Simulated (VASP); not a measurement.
# Native point defects of TlS, part 2 of 2

Aim: formation energies of the vacancies and antisites of TlS, in the two limits of its composition. The start is a cell from a database of measured crystal structures.

VASP 6.6.1, plane waves and PAW; the level of theory is named at each step.

So far, formation energy of the neutral defect (eV): step 7 (this defect's formation energies, 31 atoms, defect vacancy …) 1.30.

The database entry behind the starting cell is an old determination (1949), so it need not match the best structure at ambient conditions.

## Step 8: Relaxing the defect, 31 atoms, defect S vacancy

This step: PBEsol; plane waves and PAW (Tl, S) (VASP 6.6.1).

System of this step: Tl16S15. The cell holds 31 atoms: 16 Tl and 15 S. Its edges and angles: a = 7.684 Å, b = 7.684 Å, c = 13.730 Å, α = 90.0°, β = 90.0°, γ = 90.0°. It derives from TlS. Nearest the centre at fractional (0.182, 0.318, 0.250): Tl11 at 2.61 Å, Tl13 at 2.61 Å, Tl4 at 3.30 Å, Tl7 at 3.30 Å, Tl1 at 3.30 Å, Tl5 at 3.30 Å, S25 at 3.74 Å, S24 at 3.74 Å.

File INCAR:

```
SYSTEM = Tl16S15
PREC = Normal
ENCUT = 300
EDIFF = 1E-05
NELM = 120
ISMEAR = 1
SIGMA = 0.2
LREAL = Auto
ALGO = Fast
GGA = PS
LORBIT = 11
LWAVE = False
LCHARG = .TRUE.
KPAR = 4
NCORE = 2
IBRION = 2
NSW = 50
ISIF = 2
EDIFFG = -0.03
POTIM = 0.4
MAXMIX = 40
ISYM = 2
```

File POSCAR:

```
Tl16S15
1.0
    7.6839636396      0.0000000000      0.0000000000
    0.0000000000      7.6839636396      0.0000000000
    0.0000000000      0.0000000000     13.7301027604
Tl S
16 15
Direct
    0.0000000000      0.0000000000      0.3750000000
    0.0000000000      0.0000000000      0.8750000000
    0.5000000000      0.5000000000      0.6250000000
    0.5000000000      0.5000000000      0.1250000000
    0.0000000000      0.0000000000      0.1250000000
    0.0000000000      0.0000000000      0.6250000000
    0.5000000000      0.5000000000      0.3750000000
    0.5000000000      0.5000000000      0.8750000000
    0.5000000000      0.0000000000      0.1250000000
    0.5000000000      0.0000000000      0.6250000000
    0.0000000000      0.5000000000      0.3750000000
    0.0000000000      0.5000000000      0.8750000000
    0.0000000000      0.5000000000      0.1250000000
    0.0000000000      0.5000000000      0.6250000000
    0.5000000000      0.0000000000      0.3750000000
    0.5000000000      0.0000000000      0.8750000000
    0.1815557600      0.3184442400      0.7500000000
    0.6815557600      0.8184442400      0.5000000000
    0.6815557600      0.8184442400      0.0000000000
    0.3184442400      0.8184442400      0.2500000000
    0.3184442400      0.8184442400      0.7500000000
    0.8184442400      0.3184442400      0.5000000000
    0.8184442400      0.3184442400      0.0000000000
    0.3184442400      0.1815557600      0.0000000000
    0.3184442400      0.1815557600      0.5000000000
    0.8184442400      0.6815557600      0.2500000000
    0.8184442400      0.6815557600      0.7500000000
    0.1815557600      0.6815557600      0.0000000000
    0.1815557600      0.6815557600      0.5000000000
    0.6815557600      0.1815557600      0.2500000000
    0.6815557600      0.1815557600      0.7500000000
```

File KPOINTS:

```
Automatic mesh
0
Monkhorst-Pack
3 3 2
0 0 0
```

Potentials, in the order of the species: Tl and S (PBE family, release 64).

On the command line:

```console
$ mpirun -np 8 vasp_std
```

Run time: 5.7 min. Hardware: 8 MPI ranks of AMD EPYC 7R43, shared host; peak memory 1.8 GiB.

The run keeps the 4 symmetry operations of its start, so it cannot find a distortion of lower symmetry.

Relaxation path (22 of 37):

```csv
step,energy less that of the first step (eV),largest force (eV/Å)
1,0.0000,1.1116
3,-0.3854,0.2518
4,-0.4241,0.2373
6,-0.4794,0.2530
8,-0.4973,0.5033
10,-0.5623,0.1210
11,-0.5650,0.1880
13,-0.5737,0.0756
15,-0.5814,0.0775
16,-0.5857,0.1164
18,-0.5922,0.0806
20,-0.5951,0.0818
22,-0.5997,0.0467
23,-0.5995,0.1004
25,-0.6028,0.0482
27,-0.6059,0.0319
28,-0.6060,0.0395
30,-0.6060,0.0437
32,-0.6060,0.0453
34,-0.6072,0.0337
35,-0.6075,0.0517
37,-0.6081,0.0268
```

The atoms that moved most (Å):

```
atom      dx      dy      dz  length
Tl11   0.230  -0.230  -0.219   0.393
Tl13   0.230  -0.230   0.219   0.393
 Tl1  -0.104  -0.232   0.008   0.254
 Tl4   0.232   0.104  -0.008   0.254
 Tl5  -0.104  -0.232  -0.008   0.254
 Tl7   0.232   0.104   0.008   0.254
Tl14  -0.053   0.053  -0.065   0.099
Tl12  -0.053   0.053   0.065   0.099
```

The relaxed structure:

```cif
data_structure
_symmetry_space_group_name_H-M 'P 1'
_symmetry_Int_Tables_number 1
_cell_length_a 7.6840
_cell_length_b 7.6840
_cell_length_c 13.7301
_cell_angle_alpha 90.000
_cell_angle_beta 90.000
_cell_angle_gamma 90.000
_cell_volume 810.67
loop_
_atom_site_label
_atom_site_type_symbol
_atom_site_fract_x
_atom_site_fract_y
_atom_site_fract_z
_atom_site_occupancy
Tl1 Tl 0.98652 0.96977 0.37561 1
Tl2 Tl 0.99941 0.00815 0.87576 1
Tl3 Tl 0.49185 0.50059 0.62424 1
Tl4 Tl 0.53023 0.51348 0.12439 1
Tl5 Tl 0.98652 0.96977 0.12439 1
Tl6 Tl 0.99941 0.00815 0.62424 1
Tl7 Tl 0.53023 0.51348 0.37561 1
Tl8 Tl 0.49185 0.50059 0.87576 1
Tl9 Tl 0.49686 0.00314 0.12473 1
Tl10 Tl 0.49688 0.00312 0.62529 1
Tl11 Tl 0.02999 0.47001 0.35903 1
Tl12 Tl 0.99316 0.50684 0.87972 1
Tl13 Tl 0.02999 0.47001 0.14097 1
Tl14 Tl 0.99316 0.50684 0.62028 1
Tl15 Tl 0.49686 0.00314 0.37527 1
Tl16 Tl 0.49688 0.00312 0.87471 1
S17 S 0.17310 0.32690 0.75000 1
S18 S 0.67930 0.82070 0.49978 1
S19 S 0.67930 0.82070 0.00022 1
S20 S 0.31299 0.82444 0.25000 1
S21 S 0.31525 0.82015 0.75000 1
S22 S 0.81858 0.32053 0.49497 1
S23 S 0.81858 0.32053 0.00503 1
S24 S 0.31499 0.18501 0.00043 1
S25 S 0.31499 0.18501 0.49957 1
S26 S 0.81069 0.68931 0.25000 1
S27 S 0.81649 0.68351 0.75000 1
S28 S 0.17947 0.68142 0.00503 1
S29 S 0.17947 0.68142 0.49497 1
S30 S 0.67556 0.18701 0.25000 1
S31 S 0.67985 0.18475 0.75000 1
```

This step gave:

| Property | Result |
| --- | --- |
| electronic cycles | 314 |
| electrons | 138 |
| free energy (TOTEN) | -112.7710 eV |
| energy at zero smearing | -112.7770 eV |
| Fermi energy | 3.304 eV |

Valence density in the ac plane at fractional y = 0.318, through the centre, with atoms of S within 0.45 Å of it. It is the smooth field of the valence electrons, not physical close to the nuclei.

Values in units of 1e-1 e/Å³, 13 rows by 16 columns, each cell a mean:
```
0.9 0.4 0.5 1.0 2.1 2.6 1.9 1.0 0.6 0.5 1.1 3.7 7.0 7.2 6.4 2.7
0.8 0.9 0.9 0.8 0.6 0.6 0.7 0.8 0.8 0.7 0.5 0.6 0.7 0.9 0.9 0.8
2.0 5.4 7.3 7.1 4.9 1.5 0.6 0.5 0.8 1.5 2.3 2.2 1.3 0.6 0.4 0.7
2.5 7.5 7.7 7.8 7.2 2.1 0.6 0.5 0.8 1.9 3.2 3.2 1.8 0.7 0.4 0.7
1.0 1.5 1.9 1.7 1.0 0.6 0.6 0.7 0.8 0.8 0.7 0.6 0.5 0.5 0.6 0.7
0.8 0.5 0.4 0.7 1.3 1.6 1.3 0.9 0.7 0.5 0.8 2.0 4.3 5.2 3.9 1.8
1.0 0.4 0.6 1.5 3.2 4.0 2.7 1.1 0.5 0.5 1.6 6.5 9.4 6.3 9.7 4.1
1.1 0.8 0.6 0.6 0.9 1.1 0.9 0.7 0.6 0.6 0.8 1.8 3.8 4.6 3.4 1.9
1.2 1.1 0.7 0.3 0.2 0.2 0.3 0.5 0.7 1.0 1.1 1.0 0.7 0.5 0.6 1.0
0.7 0.6 0.4 0.2 0.1 0.1 0.2 0.4 0.9 2.3 3.9 3.7 2.0 0.8 0.4 0.5
1.0 1.0 0.6 0.3 0.2 0.1 0.2 0.4 0.8 1.3 1.8 1.7 1.0 0.5 0.5 0.8
1.2 1.0 0.7 0.5 0.5 0.6 0.6 0.6 0.7 0.6 0.6 0.9 1.6 2.0 1.7 1.4
1.0 0.5 0.6 1.3 2.7 3.3 2.2 1.0 0.5 0.5 1.5 5.6 8.6 6.6 8.6 3.7
```
Columns run along a (7.7 Å), rows up along c (13.7 Å). Atoms in or near the plane, at fractional coordinates: S at (0.17, 0.75), S at (0.82, 0.49), S at (0.82, 0.01).

The run ended after 37 ionic steps, 0.608 eV below its first step, once the forces on the free atoms met EDIFFG = -0.03.

The 2 first neighbours (Tl) lie 2.61 Å from the site in the perfect crystal and 2.23 Å on average after the relaxation (-14.9 %).

## Step 9: This defect's formation energies, 31 atoms, defect vacancy, element S

This step: point defect, PBEsol; plane waves and PAW (VASP 6.6.1).

No new run; the numbers come from the runs before.

Numbers from this step:

* formation energy of the neutral defect: 0.7732 eV

Formation energy:

```
formation energy (eV)  largest move (Å)
               0.7732            0.3927
```

E_f is E(defect cell) less E(perfect cell), corrected for the atoms exchanged with their references.

References, in eV an atom: S -4.351 (S8 molecule) and Tl -2.639 (crystal P6_3/mmc). They were run at the supercell's cutoff and functional, without U, and count each element from its own phase.

## Step 10: Relaxing the defect, 32 atoms, defect Tl on the S site

This step: PBEsol; plane waves and PAW (Tl, S) (VASP 6.6.1).

System of this step: Tl17S15. The cell holds 32 atoms: 17 Tl and 15 S. Its edges and angles: a = 7.684 Å, b = 7.684 Å, c = 13.730 Å, α = 90.0°, β = 90.0°, γ = 90.0°. It derives from TlS. Nearest the centre at fractional (0.182, 0.318, 0.250): Tl17 at 0.00 Å, Tl11 at 2.61 Å, Tl13 at 2.61 Å, Tl4 at 3.30 Å, Tl7 at 3.30 Å, Tl1 at 3.30 Å, Tl5 at 3.30 Å, S26 at 3.74 Å.

Edit INCAR of step 8 so:

```diff
@@ -1,2 +1,2 @@
-SYSTEM = Tl16S15
+SYSTEM = Tl17S15
 PREC = Normal
```

Edit POSCAR of step 8 so:

```diff
@@ -1,2 +1,2 @@
-Tl16S15
+Tl17S15
 1.0
@@ -6,3 +6,3 @@
 Tl S
-16 15
+17 15
 Direct
@@ -24,2 +24,3 @@
     0.5000000000      0.0000000000      0.8750000000
+    0.1815557600      0.3184442400      0.2500000000
     0.1815557600      0.3184442400      0.7500000000
```

KPOINTS is that of step 8.

On the command line:

```console
$ mpirun -np 8 vasp_std
```

It took 6.8 min on 8 MPI ranks; peak memory 1.8 GiB; 54 min of CPU time.

Step by step (22 of 48):

```
step  energy less that of the first step (eV)  largest force (eV/Å)
   1                                   0.0000                2.3106
   3                                  -0.5163                0.7519
   5                                  -0.7504                0.5364
   8                                  -0.9935                0.2396
  10                                  -1.0661                0.1943
  12                                  -1.1389                0.2321
  14                                  -1.1687                0.1106
  17                                  -1.2007                0.2507
  19                                  -1.2228                0.1419
  21                                  -1.2307                0.1139
  23                                  -1.2390                0.1116
  26                                  -1.2504                0.1459
  28                                  -1.2630                0.1367
  30                                  -1.2743                0.1989
  32                                  -1.2843                0.1491
  35                                  -1.2970                0.1006
  37                                  -1.3000                0.0937
  39                                  -1.3068                0.0968
  41                                  -1.3127                0.1104
  44                                  -1.3187                0.0569
  46                                  -1.3210                0.0629
  48                                  -1.3229                0.0281
```

The atoms that moved most (Å):

```csv
atom,dx,dy,dz,length
Tl17,0.630,-0.630,0.000,0.892
Tl13,0.276,-0.276,-0.071,0.397
Tl11,0.276,-0.276,0.071,0.397
Tl7,0.366,0.080,0.071,0.381
Tl1,-0.080,-0.366,0.071,0.381
Tl4,0.366,0.080,-0.071,0.381
Tl5,-0.080,-0.366,-0.071,0.381
Tl12,-0.193,0.193,0.005,0.273
```

The relaxed structure:

```xyz
32
Lattice="7.6840 0.0000 0.0000 0.0000 7.6840 0.0000 0.0000 0.0000 13.7301" Properties=species:S:1:pos:R:3 pbc="T T T"
Tl   -0.0799   -0.3662    5.2199
Tl   -0.0606    0.1999   11.9865
Tl    3.6420    3.9026    8.6087
Tl    4.2082    3.9218    1.6452
Tl   -0.0799   -0.3662    1.6452
Tl   -0.0606    0.1999    8.6087
Tl    4.2082    3.9218    5.2199
Tl    3.6420    3.9026   11.9865
Tl    3.9842   -0.1423    1.6509
Tl    3.7290    0.1130    8.5905
Tl    0.2762    3.5658    5.2194
Tl   -0.1933    4.0353   12.0192
Tl    0.2762    3.5658    1.6456
Tl   -0.1933    4.0353    8.5760
Tl    3.9842   -0.1423    5.2141
Tl    3.7290    0.1130   12.0047
Tl    2.0255    1.8164    3.4325
S     1.2340    2.6080   10.2976
S     5.2648    6.2611    7.0192
S     5.2648    6.2611   -0.1542
S     2.4625    6.3340    3.4325
S     2.3433    6.3911   10.2976
S     6.1067    2.4851    7.0219
S     6.1067    2.4851   -0.1569
S     2.4411    1.4009    0.1579
S     2.4411    1.4009    6.7071
S     6.3574    5.1686    3.4325
S     6.1074    5.4185   10.2976
S     1.3569    5.4192   -0.1569
S     1.3569    5.4192    7.0219
S     5.1919    1.3795    3.4325
S     5.1348    1.4987   10.2976
```

The run ended after 48 ionic steps, 1.323 eV below its first step, once the forces on the free atoms met EDIFFG = -0.03.

Tl left its start by 0.89 Å, and its nearest neighbours now lie at 3.05, 3.05 and 3.20 Å.

## Step 11: Energies of this defect, 32 atoms, defect substitution, element S

This step: point defect, PBEsol; plane waves and PAW (VASP 6.6.1).

Derived from the runs above.

Formation energy:

```csv
formation energy (eV),largest move (Å)
0.5412,0.8916
```

The formation energy is the energy of the relaxed defect cell less that of the perfect cell, with each removed atom booked to its reference and each added atom taken from it.

References, in eV an atom: S -4.351 (S8 molecule) and Tl -2.639 (crystal P6_3/mmc). They were run at the supercell's cutoff and functional, without U, and count each element from its own phase.

## Step 12: The defect cell, 32 atoms, defect S on the Tl site

This step: PBEsol; plane waves and PAW (S, Tl) (VASP 6.6.1).

System of this step: Tl15S17. The cell holds 32 atoms: 17 S and 15 Tl. Cell: a = 7.684 Å, b = 7.684 Å, c = 13.730 Å, α = 90.0°, β = 90.0°, γ = 90.0°. It derives from TlS. Nearest the centre at fractional (0.000, 0.000, 0.375): S1 at 0.00 Å, S11 at 3.30 Å, S6 at 3.30 Å, S16 at 3.30 Å, S2 at 3.30 Å, S8 at 3.30 Å, S12 at 3.30 Å, S4 at 3.30 Å.

Edit INCAR of step 10 so:

```diff
@@ -1,2 +1,2 @@
-SYSTEM = Tl17S15
+SYSTEM = Tl15S17
 PREC = Normal
```

File POSCAR:

```
Tl15S17
1.0
    7.6839636396      0.0000000000      0.0000000000
    0.0000000000      7.6839636396      0.0000000000
    0.0000000000      0.0000000000     13.7301027604
S Tl
17 15
Direct
    0.0000000000      0.0000000000      0.3750000000
    0.1815557600      0.3184442400      0.2500000000
    0.1815557600      0.3184442400      0.7500000000
    0.6815557600      0.8184442400      0.5000000000
    0.6815557600      0.8184442400      0.0000000000
    0.3184442400      0.8184442400      0.2500000000
    0.3184442400      0.8184442400      0.7500000000
    0.8184442400      0.3184442400      0.5000000000
    0.8184442400      0.3184442400      0.0000000000
    0.3184442400      0.1815557600      0.0000000000
    0.3184442400      0.1815557600      0.5000000000
    0.8184442400      0.6815557600      0.2500000000
    0.8184442400      0.6815557600      0.7500000000
    0.1815557600      0.6815557600      0.0000000000
    0.1815557600      0.6815557600      0.5000000000
    0.6815557600      0.1815557600      0.2500000000
    0.6815557600      0.1815557600      0.7500000000
    0.0000000000      0.0000000000      0.8750000000
    0.5000000000      0.5000000000      0.6250000000
    0.5000000000      0.5000000000      0.1250000000
    0.0000000000      0.0000000000      0.1250000000
    0.0000000000      0.0000000000      0.6250000000
    0.5000000000      0.5000000000      0.3750000000
    0.5000000000      0.5000000000      0.8750000000
    0.5000000000      0.0000000000      0.1250000000
    0.5000000000      0.0000000000      0.6250000000
    0.0000000000      0.5000000000      0.3750000000
    0.0000000000      0.5000000000      0.8750000000
    0.0000000000      0.5000000000      0.1250000000
    0.0000000000      0.5000000000      0.6250000000
    0.5000000000      0.0000000000      0.3750000000
    0.5000000000      0.0000000000      0.8750000000
```

KPOINTS is that of step 10.

PAW data sets: S and Tl (PBE family, release 64).

On the command line:

```console
$ mpirun -np 8 vasp_std
```

Elapsed: 3.7 min, on 8 MPI ranks; peak memory 1.7 GiB.

Relaxation path (22 of 24):

```csv
step,energy less that of the first step (eV),largest force (eV/Å)
1,0.0000,0.4310
2,-0.0210,0.4083
3,-0.0675,0.3439
4,-0.0958,0.2323
5,-0.1175,0.2187
6,-0.1574,0.2022
8,-0.1627,0.2365
9,-0.1999,0.1639
10,-0.2213,0.1399
11,-0.2215,0.1443
12,-0.2376,0.1231
13,-0.2578,0.1137
14,-0.2349,0.2866
15,-0.2605,0.1502
16,-0.2777,0.0985
17,-0.2903,0.1623
19,-0.3009,0.0608
20,-0.3024,0.0442
21,-0.3027,0.0417
22,-0.3028,0.0313
23,-0.3028,0.0343
24,-0.3034,0.0175
```

The atoms that moved most (Å):

| atom | dx | dy | dz | length |
| --- | --- | --- | --- | --- |
| Tl21 | 0.000 | 0.000 | 0.568 | 0.568 |
| Tl22 | 0.000 | 0.000 | -0.568 | 0.568 |
| S2 | 0.096 | 0.101 | 0.003 | 0.140 |
| S6 | 0.101 | -0.096 | 0.003 | 0.140 |
| S8 | -0.096 | 0.101 | -0.003 | 0.140 |
| S11 | 0.101 | 0.096 | -0.003 | 0.140 |
| S16 | -0.101 | 0.096 | 0.003 | 0.140 |
| S4 | -0.101 | -0.096 | -0.003 | 0.140 |

Final coordinates:

```xyz
32
Lattice="7.6840 0.0000 0.0000 0.0000 7.6840 0.0000 0.0000 0.0000 13.7301" Properties=species:S:1:pos:R:3 pbc="T T T"
S     0.0000    0.0000    5.1488
S     1.4915    2.5482    3.4357
S     1.4238    2.4632   10.3080
S     5.1358    6.1924    6.8619
S     5.2208    6.2602   -0.0104
S     2.5482    6.1924    3.4357
S     2.4632    6.2602   10.3080
S     6.1924    2.5482    6.8619
S     6.2602    2.4632   -0.0104
S     2.4632    1.4238   -0.0104
S     2.5482    1.4915    6.8619
S     6.1924    5.1358    3.4357
S     6.2602    5.2208   10.3080
S     1.4238    5.2208   -0.0104
S     1.4915    5.1358    6.8619
S     5.1358    1.4915    3.4357
S     5.2208    1.4238   10.3080
Tl    0.0000    0.0000   12.0138
Tl    3.8420    3.8420    8.5953
Tl    3.8420    3.8420    1.7023
Tl    0.0000    0.0000    2.2841
Tl    0.0000    0.0000    8.0134
Tl    3.8420    3.8420    5.1488
Tl    3.8420    3.8420   12.0138
Tl    3.8420    0.0000    1.6942
Tl    3.8420    0.0000    8.6034
Tl    0.0000    3.8420    5.1488
Tl    0.0000    3.8420   12.0138
Tl    0.0000    3.8420    1.6942
Tl    0.0000    3.8420    8.6034
Tl    3.8420    0.0000    5.1488
Tl    3.8420    0.0000   12.0138
```

The run ended after 24 ionic steps, 0.303 eV below its first step, once the forces on the free atoms met EDIFFG = -0.03.

The 10 first neighbours (S and Tl) lie 3.33 Å from the site on average (3.30 to 3.43) in the perfect crystal and 3.30 Å on average after the relaxation (-0.6 %, spread from 2.86 to 3.41 Å).

## Step 13: This defect's formation energies, 32 atoms, defect substitution, element Tl

This step: point defect, PBEsol; plane waves and PAW (VASP 6.6.1).

This step runs nothing: it gathers the runs above.

The formation energy is the energy of the relaxed defect cell less that of the perfect cell, with each removed atom booked to its reference and each added atom taken from it.

References, in eV an atom: S -4.351 (S8 molecule) and Tl -2.639 (crystal P6_3/mmc). They were run at the supercell's cutoff and functional, without U, and count each element from its own phase.

## Step 14: All defects in both limits

This step: native point defects, PBEsol; plane waves and PAW (VASP 6.6.1).

Derived from the runs above.

Neutral cells; the limits come from the host's formation enthalpy alone. Formation energies:

```
          defect  charge  formation energy, Tl-rich (eV)  formation energy, S-rich (eV)
      Tl vacancy       0                           1.302                          0.923
       S vacancy       0                           0.394                          0.773
Tl on the S site       0                           0.162                           0.92
S on the Tl site       0                           3.973                          3.215
```

## Step 15: What came out

```json
{"host formation enthalpy": "-0.189 eV/atom"}
```

**Reading.** In the Tl-rich limit the cheapest defect is the Tl on the S site, at 0.16 eV. In the S-rich limit the cheapest defect is the S vacancy, at 0.77 eV. The supercell of 32 atoms is small. Potential shifts are not applied, only the charges listed were run, and a negative energy can also mean that the host's structure gives way. Each defect was run on one site, no other kinds were tried, and all belong to one structure, the phase of space group I4/mcm. The limits are set by the pure elements; where other compounds of the two lie between, the true range is narrower and the order of defects can differ.

[Lines on the potential files, build, host, timing and source positions are cut from VASP's logs without a mark.]

[Logs are printed without paths, hosts, clocks, repeated set-up lines and the standing remarks that a program may print on its own settings, such as how far it seeks lower states.]

[Hosts, paths, dates, database ids (printed as entryN), source tags and the programs' standing remarks are cut or masked in the printed files.]

[Runs that stopped without an error message from VASP are left out.]

[In band tables of VASP the shares of atoms and orbitals are scaled to a sum of 1 inside the atoms' spheres.]
